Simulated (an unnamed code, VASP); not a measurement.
# Ca15C32: VASP beside the unnamed code

One calculation is typed for both programs; each brings its own data sets. How far apart do they land? The cell is taken from a series of runs on this material, whose earlier steps may have relaxed, scaled, displaced or heated it; both programs get it as it stands.

Program: the unnamed code. Level of theory: plane waves, with VASP 6.6.1 beside it; PBE0 form with 30 % exact exchange. Results are calculated unless marked as measured.

In doubt: the hybrid run may have settled on a false gap or state (step 3), so the values of those runs are not to be relied on; a hybrid run on one k-point (step 3), which bears on gaps, levels and energies.

### 1. The starting structure

The cell holds 47 atoms: 15 Ca and 32 C. Cell: a = 11.774 Å, b = 9.274 Å, c = 11.774 Å, α = 104.5°, β = 139.4°, γ = 93.2°. It derives from CaC2 (CaC2 (C2/c)). Nearest the centre at fractional (0.789, 0.577, 0.927): C47 at 0.51 Å, C23 at 0.92 Å, Ca13 at 2.55 Å, C36 at 2.87 Å, Ca8 at 2.90 Å, Ca14 at 2.91 Å, Ca2 at 3.04 Å, C19 at 3.32 Å. The cell carries charge −2.

Coordinates:

```cif
data_structure
_symmetry_space_group_name_H-M 'P 1'
_symmetry_Int_Tables_number 1
_cell_length_a 11.7744
_cell_length_b 9.2737
_cell_length_c 11.7744
_cell_angle_alpha 104.494
_cell_angle_beta 139.412
_cell_angle_gamma 93.164
_cell_volume 745.96
loop_
_atom_site_label
_atom_site_type_symbol
_atom_site_fract_x
_atom_site_fract_y
_atom_site_fract_z
_atom_site_occupancy
Ca1 Ca 0.05749 0.13480 0.42330 1
Ca2 Ca 0.03282 0.61902 0.90901 1
Ca3 Ca 0.28813 0.37509 0.91629 1
Ca4 Ca 0.27463 0.86559 0.40160 1
Ca5 Ca 0.53954 0.12972 0.91315 1
Ca6 Ca 0.53803 0.61407 0.42187 1
Ca7 Ca 0.79070 0.37362 0.41232 1
Ca8 Ca 0.78554 0.88293 0.90855 1
Ca9 Ca 0.21627 0.12266 0.09478 1
Ca10 Ca 0.22165 0.62614 0.59310 1
Ca11 Ca 0.46085 0.87445 0.08583 1
Ca12 Ca 0.70544 0.12891 0.58560 1
Ca13 Ca 0.70612 0.61996 0.07595 1
Ca14 Ca 0.98598 0.37463 0.11079 1
Ca15 Ca 0.95773 0.87445 0.58264 1
C16 C 0.20860 0.41995 0.07724 1
C17 C 0.20673 0.92346 0.57131 1
C18 C 0.45797 0.16814 0.06793 1
C19 C 0.46241 0.68420 0.58244 1
C20 C 0.71580 0.41877 0.56908 1
C21 C 0.71888 0.93022 0.07970 1
C22 C 0.95878 0.17116 0.57096 1
C23 C 0.91448 0.64839 0.03159 1
C24 C 0.14715 0.06430 0.27696 1
C25 C 0.14918 0.58064 0.78907 1
C26 C 0.39993 0.32995 0.79641 1
C27 C 0.39871 0.81858 0.28788 1
C28 C 0.63234 0.10004 0.76508 1
C29 C 0.64926 0.57754 0.28683 1
C30 C 0.90699 0.32898 0.28813 1
C31 C 0.89725 0.82534 0.78257 1
C32 C 0.08337 0.15356 0.19625 1
C33 C 0.10091 0.67382 0.71294 1
C34 C 0.34721 0.43067 0.73192 1
C35 C 0.34802 0.91321 0.21334 1
C36 C 0.63102 0.23154 0.75639 1
C37 C 0.60106 0.67296 0.21371 1
C38 C 0.85384 0.42721 0.21916 1
C39 C 0.84485 0.92284 0.71222 1
C40 C 0.04145 0.32163 0.92592 1
C41 C 0.03886 0.82602 0.42135 1
C42 C 0.28861 0.07504 0.92643 1
C43 C 0.29225 0.59552 0.42931 1
C44 C 0.55050 0.31818 0.41569 1
C45 C 0.54970 0.83563 0.93427 1
C46 C 0.79014 0.07597 0.42759 1
C47 C 0.77380 0.51721 0.89821 1
```

### 2. VASP: single point, PBE0 form with 30 % exact exchange

With cell and atoms fixed, the geometry can't cause a difference; cores, projectors, grids and the points listed under the comparison can.

Lines of VASP's logs that name or quote its potential files are left out.

The run reads the wave functions of an earlier VASP run, which isn't shown here.

Input file INCAR:

```
SYSTEM = Ca15C32
PREC = Accurate
ENCUT = 520
EDIFF = 1E-06
NELM = 100
ISMEAR = -1
SIGMA = 0.01
LREAL = Auto
ALGO = Normal
LHFCALC = .TRUE.
AEXX = 0.3
GGA = PE
LASPH = .TRUE.
NELECT = 280
NBANDS = 172
PRECFOCK = Fast
LORBIT = 11
LWAVE = .FALSE.
LCHARG = .FALSE.
ISIF = 2
```

Input file POSCAR:

```
Ca15C32
1.0
   -8.6139561673      4.0838377608      6.9106915481
    4.4228840752     -4.0838377608      7.0542495136
    8.6139561673      4.0838377608     -6.9106915481
Ca C
15 32
Direct
    0.0574906940      0.1348007856      0.4232998512
    0.0328173821      0.6190219656      0.9090146062
    0.2881300812      0.3750874704      0.9162945533
    0.2746321322      0.8655878995      0.4015954854
    0.5395425870      0.1297194180      0.9131517329
    0.5380287300      0.6140673612      0.4218685813
    0.7906954457      0.3736175256      0.4123215637
    0.7855398314      0.8829284090      0.9085465977
    0.2162664022      0.1226557654      0.0947772305
    0.2216452479      0.6261363648      0.5930960168
    0.4608513524      0.8744469822      0.0858295952
    0.7054399778      0.1289127221      0.5856044171
    0.7061167168      0.6199587136      0.0759501817
    0.9859847798      0.3746323423      0.1107884865
    0.9577343206      0.8744523830      0.5826422193
    0.2085979877      0.4199496681      0.0772436713
    0.2067284165      0.9234591410      0.5713110519
    0.4579651859      0.1681408976      0.0679275751
    0.4624104041      0.6842034741      0.5824415465
    0.7158037112      0.4187660151      0.5690836398
    0.7188828993      0.9302160875      0.0796984950
    0.9587826781      0.1711595961      0.5709589200
    0.9144775268      0.6483944549      0.0315856707
    0.1471494259      0.0642958139      0.2769565403
    0.1491751827      0.5806350180      0.7890693873
    0.3999342819      0.3299499327      0.7964106283
    0.3987149556      0.8185814128      0.2878770490
    0.6323443761      0.1000373533      0.7650814597
    0.6492578127      0.5775358518      0.2868349255
    0.9069857830      0.3289837143      0.2881266569
    0.8972530124      0.8253441995      0.7825718717
    0.0833683864      0.1535609062      0.1962483923
    0.1009098982      0.6738197441      0.7129365861
    0.3472088375      0.4306683574      0.7319161436
    0.3480152162      0.9132066255      0.2133394068
    0.6310197142      0.2315407936      0.7563898208
    0.6010643841      0.6729642542      0.2137052121
    0.8538371407      0.4272137978      0.2191646335
    0.8448481615      0.9228415647      0.7122249859
    0.0414459152      0.3216326599      0.9259232614
    0.0388573876      0.8260240206      0.4213509458
    0.2886096345      0.0750410487      0.9264348243
    0.2922495855      0.5955171386      0.4293134646
    0.5505043977      0.3181822648      0.4156862635
    0.5497021832      0.8356324244      0.9342703073
    0.7901416718      0.0759701786      0.4275879334
    0.7737997704      0.5172115539      0.8982065852
```

Input file KPOINTS:

```
Automatic mesh
0
Gamma
1 1 1
0 0 0
```

Potentials, in the order of the species: Ca_sv and C (PBE family, release 64).

Started as:

```sh
$ export OMP_NUM_THREADS=3
$ mpirun -np 1 vasp_gam
```

Numbers of over 12 decimals in the logs are rounded to 6 here.

Output:

```text
[banner, memory and clock lines left out]
running    1 mpi-ranks, on    1 nodes
[...]
Offloading initialized ...    1 GPUs detected
[...]
LDA part: xc-table for (Slater+PW92), standard interpolation
 found WAVECAR, reading the header
 POSCAR, INCAR and KPOINTS ok, starting setup
[...]
reading WAVECAR
 the WAVECAR file was read successfully
 initial charge from wavefunction
 entering main loop
       N       E                     dE             d eps       ncg     rms          rms(c)
DAV:   1    -0.385383728637E+03   -0.38538E+03   -0.10311E+01   356   0.794E+00    0.335E+00
DAV:   2    -0.385579392395E+03   -0.19566E+00   -0.79302E-01   408   0.254E+00    0.222E+00
DAV:   3    -0.385497799925E+03    0.81592E-01   -0.47835E-01   384   0.171E+00    0.139E+00
DAV:   4    -0.385477854288E+03    0.19946E-01   -0.13114E-01   408   0.958E-01    0.898E-01
[...]
DAV:  19    -0.385444821595E+03    0.20000E-05   -0.25771E-06   288   0.524E-03    0.430E-03
DAV:  20    -0.385444820518E+03    0.10775E-05   -0.13012E-06   252   0.394E-03    0.319E-03
DAV:  21    -0.385444819930E+03    0.58758E-06   -0.11128E-06   248   0.311E-03
   1 F= -.38544482E+03 E0= -.38544482E+03  d E =-.258272E-14
```

Hardware: 1 × NVIDIA H100 80GB HBM3 (shared with other runs) with 1 MPI rank × 3 threads of AMD EPYC 7R13 (Zen 3), shared host.

From OUTCAR (step 2):

```text
  Total       20.6129036     27.3101603     22.2246723     -0.0076192      0.0199599      7.2979133
  in kB       44.2727957     58.6572941     47.7345839     -0.0163648      0.0428703     15.6746003
  external PRESSURE =      50.2215579 kB  Pullay stress =       0.0000000 kB

 POSITION                                       TOTAL-FORCE (eV/Angst)
 -----------------------------------------------------------------------------------
      3.74727      1.41297     -1.57708        -0.193579      0.071169      0.137441
     10.28539      1.31830     -1.68839         0.479714     -0.035922     -0.378108
      7.06995      3.38688     -1.69509        -0.024492     -0.000788      0.010714
      4.92205     -0.77332      5.22867         0.038919      0.027071      0.126723
      3.79199      5.40281     -1.66682        -0.477241     -0.034362      0.376456
      1.71535      1.41231      5.13453         0.203654      0.071658     -0.144366
     -1.60683      3.38713      5.25042         0.023403     -0.000122     -0.010925
      4.96466      3.31264      5.37834        -0.047819      0.022313     -0.132959
     -0.50401      0.76935      1.70482         0.203530     -0.001372     -0.107116
      5.96899      0.77023      1.84994        -0.210517     -0.001450      0.110987
      0.63716     -1.33854      8.76023         0.000487     -0.006641     -0.000334
     -0.46209      4.74596      1.73753         0.765779     -0.039338     -0.301634
     -2.68622      0.66202      8.72823        -0.774620     -0.036608      0.301297
     -5.88195      2.94911      8.69096         0.003725     -0.753505     -0.005088
[...]
-----------------------------------------------------------------------------------
    total drift:                                0.018371     -0.001460      0.023215

  FREE ENERGIE OF THE ION-ELECTRON SYSTEM (eV)
  ---------------------------------------------------
  free  energy   TOTEN  =      -385.4448199300 eV

  energy  without entropy=     -385.4448199300  energy(sigma->0) =     -385.44481993

[... 3 further parts left out ...]
[key lines of the parts left out:]
E-fermi :   2.6508
```

The run ends at a pressure of 5.02 GPa, with forces up to 2.5 eV/Å.

(Continued in part 2 of 2.)

[Lines on the potential files, build, host, timing and source positions are cut from VASP's logs without a mark.]

[Logs are printed without paths, hosts, clocks, repeated set-up lines and the standing remarks that a program may print on its own settings, such as how far it seeks lower states.]

[Hosts, paths, dates, database ids (printed as entryN), source tags and the programs' standing remarks are cut or masked in the printed files.]

[VASP runs that did not converge can be left out without a line of their own.]
